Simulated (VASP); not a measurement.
# AlRh (Cmmm) in VASP: a series of runs

AlRh is run at these levels: PBEsol; tasks: single point.

Program: VASP 6.6.1. These are calculated values, not measurements. Logs are shortened: lines on timing, memory, paths and dates and some standing lists are left out, and cuts for length are marked.

### Step 1. The cell of the first run

The structure is orthorhombic, space group Cmmm (No. 65). Conventional cell: a = 4.084 Å, b = 4.337 Å, c = 2.977 Å, α = 90.00°, β = 90.00°, γ = 90.00°. Within 3.3 Å of Al (site symmetry mmm) lie 8 Rh at 2.53 to 2.63 Å and 6 Al at 2.98 Å. Rh (site symmetry mmm) has 8 Al at 2.53 to 2.63 Å and 6 Rh at 2.98 Å within 3.3 Å.

### Step 2. Single point, PBEsol (strain -0.0600 x Voigt [0, 0, 0, 0, 1, 0])

INCAR reads:

```
  PREC = Accurate
  ENCUT = 520
  EDIFF = 1E-7
  ISMEAR = 0
  SIGMA = 0.15
  LREAL = False
  LASPH = True
  NELM = 80
  ALGO = Fast
  ISIF = 2
  LWAVE = False
  LCHARG = True
  GGA = PS
  LELF = True
  LVHAR = True
  NBANDS = 16
```

KPOINTS reads:

```
Automatic mesh
0
Gamma
  16 16 16
```

POSCAR reads:

```
AlRh
1.0
    2.9773224700      0.0000000000     -0.0893196741
    0.0000000000      2.9773224700      0.0000000000
   -0.0893196741      0.0000000000      2.9773224700
Al Rh
1 1
Direct
    0.0000000000      0.0000000000      0.0000000000
    0.5000000000      0.5000000000      0.5000000000
```

Potentials or basis: VASP PAW PBE potentials, release 64 (Al, Rh_pv).

Launch:

```
$ cat potpaw_PBE.64/Al/POTCAR potpaw_PBE.64/Rh_pv/POTCAR > POTCAR
$ mpirun -np 1 vasp_std > vasp.out
```

OUTCAR:

```text
PREC = Accurate
   ENCUT = 520
   EDIFF = 1E-7
   ISMEAR = 0
   LREAL = False
   LASPH = True
   NELM = 80
   ISIF = 2
   GGA = PS

 ion  position               nearest neighbor table
   1  0.000  0.000  0.000-   2 2.53   2 2.53   2 2.53   2 2.53   2 2.63   2 2.63   2 2.63   2 2.63

   2  0.500  0.500  0.500-   1 2.53   1 2.53   1 2.53   1 2.53   1 2.63   1 2.63   1 2.63   1 2.63

  LATTYP: Found a base centered orthorhombic cell.
 ALAT       =     4.0842527221
 B/A-ratio  =     1.0618556701
 C/A-ratio  =     0.7289760631

  Lattice vectors:

 A1 = (  -0.0893196741,   0.0000000000,   2.9773224700)
 A2 = (   2.9773224700,   0.0000000000,  -0.0893196741)
 A3 = (   0.0000000000,   2.9773224700,   0.0000000000)

Analysis of symmetry for initial positions (statically):
=====================================================================
 Subroutine PRICEL returns:
 Original cell was already a primitive cell.

 Routine SETGRP: Setting up the symmetry group for a
 base centered orthorhombic supercell.

 Subroutine GETGRP returns: Found  8 space group operations
 (whereof  8 operations were pure point group operations)
 out of a pool of  8 trial point group operations.

The static configuration has the point symmetry D_2h.

Analysis of symmetry for dynamics (positions and initial velocities):
=====================================================================
 Subroutine PRICEL returns:
 Original cell was already a primitive cell.

 Routine SETGRP: Setting up the symmetry group for a
 base centered orthorhombic supercell.

 Subroutine GETGRP returns: Found  8 space group operations
 (whereof  8 operations were pure point group operations)
 out of a pool of  8 trial point group operations.

The dynamic configuration has the point symmetry D_2h.

 Subroutine INISYM returns: Found  8 space group operations
 (whereof  8 operations are pure point group operations),
 and found     1 'primitive' translations

----------------------------------------------------------------------------------------

                                     Primitive cell

  volume of cell :      26.3686

  direct lattice vectors                    reciprocal lattice vectors
     2.977322470  0.000000000 -0.089319674     0.336174808  0.000000000  0.010085244
     0.000000000  2.977322470  0.000000000     0.000000000  0.335872251  0.000000000
    -0.089319674  0.000000000  2.977322470     0.010085244  0.000000000  0.336174808

  length of vectors
     2.978661964  2.977322470  2.978661964     0.336326053  0.335872251  0.336326053

  position of ions in fractional coordinates (direct lattice)
     0.000000000  0.000000000  0.000000000
     0.500000000  0.500000000  0.500000000

  ion indices of the primitive-cell ions
   primitive index   ion index
                 1           1
                 2           2

----------------------------------------------------------------------------------------

 KPOINTS: Automatic mesh

Automatic generation of k-mesh.
 Grid dimensions read from file:
 generate k-points for:   16   16   16

 Generating k-lattice:

  Cartesian coordinates                     Fractional coordinates (reciprocal lattice)
     0.021010926  0.000000000  0.000630328     0.062500000  0.000000000  0.000000000
     0.000000000  0.020992016  0.000000000     0.000000000  0.062500000  0.000000000
     0.000630328  0.000000000  0.021010926     0.000000000  0.000000000  0.062500000

  Length of vectors
     0.021020378  0.020992016  0.021020378

  Shift w.r.t. Gamma in fractional coordinates (k-lattice)
     0.000000000  0.000000000  0.000000000

 Subroutine IBZKPT returns following result:
 ===========================================

 Found    657 irreducible k-points:

 Following reciprocal coordinates:
            Coordinates               Weight
  0.000000  0.000000  0.000000      1.000000
  0.062500  0.000000  0.000000      4.000000
  0.125000  0.000000  0.000000      4.000000
  0.187500  0.000000  0.000000      4.000000
  0.250000  0.000000  0.000000      4.000000
  0.312500  0.000000  0.000000      4.000000
[... 16 lines left out ...]
  0.250000  0.125000  0.000000      8.000000
  0.312500  0.125000  0.000000      8.000000
 [... further k-points ...]
   k-points           NKPTS =    657   k-points in BZ     NKDIM =    657   number of bands    NBANDS=     16
   number of dos      NEDOS =    301   number of ions     NIONS =      2
   total plane-waves  NPLWV =  13824
   dimension x,y,z NGX =    24 NGY =   24 NGZ =   24
   dimension x,y,z NGXF=    48 NGYF=   48 NGZF=   48
   ions per type =               1   1
   NGX,Y,Z   is equivalent  to a cutoff of  13.39, 13.40, 13.39 a.u.
   NGXF,Y,Z  is equivalent  to a cutoff of  26.79, 26.80, 26.79 a.u.
 SYSTEM =  unknown system
   PREC   = accura    normal or accurate (medium, high low for compatibility)
   ISTART =      0    job   : 0-new  1-cont  2-samecut
   ICHARG =      2    charge: 1-file 2-atom 10-const
   ISPIN  =      1    spin polarized calculation?
   LNONCOLLINEAR =      F non collinear calculations
   LSORBIT =      F    spin-orbit coupling
   LASPH  =      T    aspherical Exc in radial PAW
   ENCUT  =  520.0 eV  38.22 Ry    6.18 a.u.   5.54  5.54  5.54*2*pi/ulx,y,z
   NELM   =     80;   NELMIN=  2; NELMDL= -5     # of ELM steps
   EDIFF  = 0.1E-06   stopping-criterion for ELM
   LREAL  =      F    real-space projection
   EDIFFG = 0.1E-05   stopping-criterion for IOM
   NSW    =      0    number of steps for IOM
   IBRION =     -1    ionic relax: 0-MD 1-quasi-New 2-CG
   NFREE  =      0    steps in history (QN), initial steepest desc. (CG)
   ISIF   =      2    stress and relaxation
   ISYM   =      2    0-nonsym 1-usesym 2-fastsym
   POTIM  = 0.5000    time-step for ionic-motion
   TEBEG  =    0.0;   TEEND  =   0.0 temperature during run
   PSTRESS=    0.0 pullay stress
   NELECT =      18.0000    total number of electrons
   NUPDOWN=      -1.0000    fix difference up-down
   EMIN   =  10.00;   EMAX   =-10.00  energy-range for DOS
   EFERMI =   0.00;   METHOD = LEGACY
   ISMEAR =     0;   SIGMA  =   0.15  broadening in eV -4-tet -1-fermi 0-gaus
   EFERMI_NEDOS =   21; number of points for ismear=-14 and -15
   IALGO  =     68    algorithm
   IMIX   =      4    mixing-type and parameters
     AMIX     =   0.40;   BMIX     =  1.00
     AMIX_MAG =   1.60;   BMIX_MAG =  1.00
  volume/ion in A,a.u.               =      13.18        88.97
  Fermi-wavevector in a.u.,A,eV,Ry     =   1.441463  2.723970 28.270394  2.077815
  Thomas-Fermi vector in A             =   2.560092
   LORBIT       =      0    0 simple, 1 ext, 2 COOP (PROOUT), +10 PAW based schemes
   GGA     = PS    functional components
   LHFCALC =     F    Hartree Fock is set to
   AEXX    =    0.0000 exact exchange contribution
   IVDW    =     0    specifies the selected vdW correction
   LEPSILON=     F    determine dielectric tensor
   LRPA    =     F    only Hartree local field effects (RPA)
 non-spin polarized calculation
 RMM-DIIS sequential band-by-band and
 Gauss-broadening in eV      SIGMA  =   0.15
  energy-cutoff  :      520.00
  volume of cell :       26.37
 maximum number of plane-waves:       730
 NGX is ok and might be reduce to    24
   NGX = 11   NGY = 11   NGZ = 11

 number of electron      17.9999997 magnetization

 Free energy of the ion-electron system (eV)
  ---------------------------------------------------
  ext. energy  EPLUGINS =         0.00000000
  ---------------------------------------------------
  free energy    TOTEN  =       -14.37756965 eV

  energy without entropy =      -14.37151544  energy(sigma->0) =      -14.37454255

 E-fermi :  11.5909     XC(G=0): -12.7692

 val. band max:       11.5891422357   @ k =   0.4375   0.0625   0.3750
 cond. band min:      11.5946092279   @ k =   0.3125   0.5000   0.0000
 fundamental gap:      0.0054669921
 Fermi energy:        11.5909111016

 k-point     1 :       0.0000    0.0000    0.0000
  band No.  band energies     occupation
      1     -35.1532      2.00000
      2     -35.1227      2.00000
      3     -35.0853      2.00000
      4       0.6987      2.00000
      5       6.5607      2.00000
      6       6.5920      2.00000
[... 8 lines left out ...]
     15      25.4423      0.00000
     16      30.0746      0.00000

 k-point     2 :       0.0625    0.0000    0.0000
  band No.  band energies     occupation
      1     -35.1558      2.00000
      2     -35.1223      2.00000
      3     -35.0879      2.00000
      4       0.7733      2.00000
      5       6.5850      2.00000
      6       6.6168      2.00000
[... 8 lines left out ...]
     15      25.6803      0.00000
     16      29.7856      0.00000

 k-point     3 :       0.1250    0.0000    0.0000
  band No.  band energies     occupation
      1     -35.1648      2.00000
      2     -35.1209      2.00000
      3     -35.0939      2.00000
      4       0.9948      2.00000
      5       6.6528      2.00000
      6       6.6804      2.00000
[... 8 lines left out ...]
     15      26.4170      0.00000
     16      29.0195      0.00000

 k-point     4 :       0.1875    0.0000    0.0000
  band No.  band energies     occupation
      1     -35.1818      2.00000
      2     -35.1189      2.00000
      3     -35.0992      2.00000
      4       1.3561      2.00000
      5       6.7299      2.00000
      6       6.7659      2.00000
[... 8 lines left out ...]
     15      27.3892      0.00000
     16      28.1734      0.00000
[... 324 lines left out ...]
 k-point    22 :       0.1875    0.1250    0.0000
  band No.  band energies     occupation
      1     -35.1798      2.00000
      2     -35.1408      2.00000
      3     -35.0974      2.00000
      4       1.6359      2.00000
      5       6.8157      2.00000
      6       6.8897      2.00000
[... 8 lines left out ...]
     15      26.8358      0.00000
     16      27.5786      0.00000

 k-point    23 :       0.2500    0.1250    0.0000
  band No.  band energies     occupation
      1     -35.2031      2.00000
      2     -35.1382      2.00000
      3     -35.1001      2.00000
      4       2.1117      2.00000
      5       6.7981      2.00000
      6       7.0137      2.00000
[... 8 lines left out ...]
     15      25.6352      0.00000
     16      26.6816      0.00000

 k-point    24 :       0.3125    0.1250    0.0000
  band No.  band energies     occupation
      1     -35.2284      2.00000
      2     -35.1357      2.00000
      3     -35.1008      2.00000
      4       2.6942      2.00000
      5       6.5836      2.00000
      6       7.1483      2.00000
[... 8 lines left out ...]
     15      24.8865      0.00000
     16      25.6198      0.00000

 [... further k-points ...]
[... 5 lines left out ...]
  --------------------------------------------------------------------------------------
  -------------------------------------------------------------------------------------
  Total       -0.0516721     -0.0158452     -0.0516721      0.0000000      0.0000000      1.1703219
  in kB       -3.1396424     -0.9627696     -3.1396424      0.0000000      0.0000000     71.1097801
  external PRESSURE =      -2.4140181 kB  Pullay stress =       0.0000000 kB

 VOLUME and BASIS-vectors are now :
 -----------------------------------------------------------------------------
  energy-cutoff  :      520.00
  volume of cell :       26.37
      direct lattice vectors                 reciprocal lattice vectors
     2.977322470  0.000000000 -0.089319674     0.336174808  0.000000000  0.010085244
     0.000000000  2.977322470  0.000000000     0.000000000  0.335872251  0.000000000
    -0.089319674  0.000000000  2.977322470     0.010085244  0.000000000  0.336174808

 POSITION                                       TOTAL-FORCE (eV/Angst)
 -----------------------------------------------------------------------------------
      0.00000      0.00000      0.00000        -0.000000      0.000000      0.000000
      1.44400      1.48866      1.44400         0.000000      0.000000      0.000000
 -----------------------------------------------------------------------------------
    total drift:                                0.000000     -0.000000     -0.000000

  FREE ENERGIE OF THE ION-ELECTRON SYSTEM (eV)
  ---------------------------------------------------
  free  energy   TOTEN  =       -14.3775696473 eV

  energy  without entropy=      -14.3715154436  energy(sigma->0) =      -14.37454255
```

Wall time 2.9 min (1 thread of AMD EPYC 7R13 (Zen 3), shared host); peak memory 0.33 GiB.

What came out:

```
Free energy            : -14.3776 eV
Pressure               : -0.2 GPa
Band gap on the k mesh : zero (bands 9 and 10 overlap by 2.39 eV)
```

Levels at points of the mesh, in eV from the Fermi level:
```csv
k point,band 5,band 6,band 7,band 8,band 9,band 10,band 11,band 12,band 13,band 14
"(0.00, 0.00, 0.00)",-5.03,-5.00,-1.88,-1.77,-1.60,4.96,5.01,5.13,9.60,9.61
"(0.50, 0.00, 0.00)",-6.67,-4.35,-3.26,-3.21,-1.53,0.27,6.58,9.85,9.93,11.28
"(0.00, 0.50, 0.00)",-6.68,-4.31,-3.45,-3.05,-1.56,0.26,6.67,9.84,10.06,11.12
"(0.50, 0.50, 0.00)",-4.56,-2.90,-2.87,-2.57,-2.57,-0.57,3.43,4.42,9.66,13.53
"(0.50, 0.00, 0.50)",-4.57,-2.97,-2.93,-2.85,-2.14,-0.58,3.26,4.64,9.81,13.25
"(0.50, 0.50, 0.50)",-5.94,-5.86,-0.50,-0.49,1.55,2.35,3.03,3.29,6.37,6.63
```

Caveat: the cell differs from its parent crystal (strain -0.0600 x Voigt [0, 0, 0, 0, 1, 0]); the PAW data sets were made with another functional, which shifts forces and pressure a little.

### Step 3. Single point, PBEsol (strain +0.0450 x Voigt [0, 0, 0, 0, 1, 0])

INCAR reads:

```
ALGO     = Fast           # electronic algorithm
EDIFF    = 1E-7           # SCF threshold, eV
ENCUT    = 520            # plane-wave cutoff, eV
GGA      = PS             # functional
ISIF     = 2              # what is computed and relaxed
ISMEAR   = 0              # smearing method
LASPH    = True           # aspherical terms in the spheres
LCHARG   = False          # write CHGCAR
LREAL    = False          # projectors in reciprocal space
LWAVE    = False          # write WAVECAR
NBANDS   = 16             # bands
NELM     = 100            # most SCF steps
PREC     = Accurate       # precision mode
SIGMA    = 0.15           # smearing width, eV
```

KPOINTS reads:

```
k-points
0
Gamma
  16 16 16
```

POSCAR reads:

```
AlRh
1.0
    2.9773224700      0.0000000000      0.0669897556
    0.0000000000      2.9773224700      0.0000000000
    0.0669897556      0.0000000000      2.9773224700
Al Rh
1 1
Direct
    0.0000000000      0.0000000000      0.0000000000
    0.5000000000      0.5000000000      0.5000000000
```

Potentials or basis: VASP PAW PBE potentials, release 64 (Al, Rh_pv).

Launch:

```
$ cat potpaw_PBE.64/Al/POTCAR potpaw_PBE.64/Rh_pv/POTCAR > POTCAR
$ mpirun -np 1 vasp_std > vasp.out
```

Wall time 2.8 min (1 thread of AMD EPYC 7R13 (Zen 3), shared host); peak memory 0.33 GiB.

It converged, with:

```
Free energy            : -14.3930 eV
Pressure               : -0.6 GPa
Band gap on the k mesh : zero (bands 9 and 10 overlap by 2.48 eV)
```

Stress tensor (GPa, compression positive):
```
-0.61  0.00 -5.36
 0.00 -0.50  0.00
-5.36  0.00 -0.61
```

Levels at points of the mesh, in eV from the Fermi level:
```csv
k point,band 6,band 7,band 8,band 9,band 10,band 11,band 12,band 13
"(0.00, 0.00, 0.00)",-5.01,-1.84,-1.75,-1.63,4.97,5.01,5.09,9.58
"(0.50, 0.00, 0.00)",-4.34,-3.25,-3.23,-1.52,0.27,6.60,9.87,9.92
"(0.00, 0.50, 0.00)",-4.31,-3.40,-3.09,-1.54,0.26,6.65,9.85,10.02
"(0.50, 0.50, 0.00)",-2.89,-2.88,-2.58,-2.57,-0.57,3.43,4.41,9.73
"(0.50, 0.00, 0.50)",-2.92,-2.88,-2.86,-2.25,-0.58,3.32,4.54,9.81
"(0.50, 0.50, 0.50)",-5.88,-0.50,-0.49,1.63,2.46,2.94,3.16,6.45
```

Caveat: the cell differs from its parent crystal (strain +0.0450 x Voigt [0, 0, 0, 0, 1, 0]); the PAW data sets were made with another functional, which shifts forces and pressure a little.

[end of part 1 of 2]
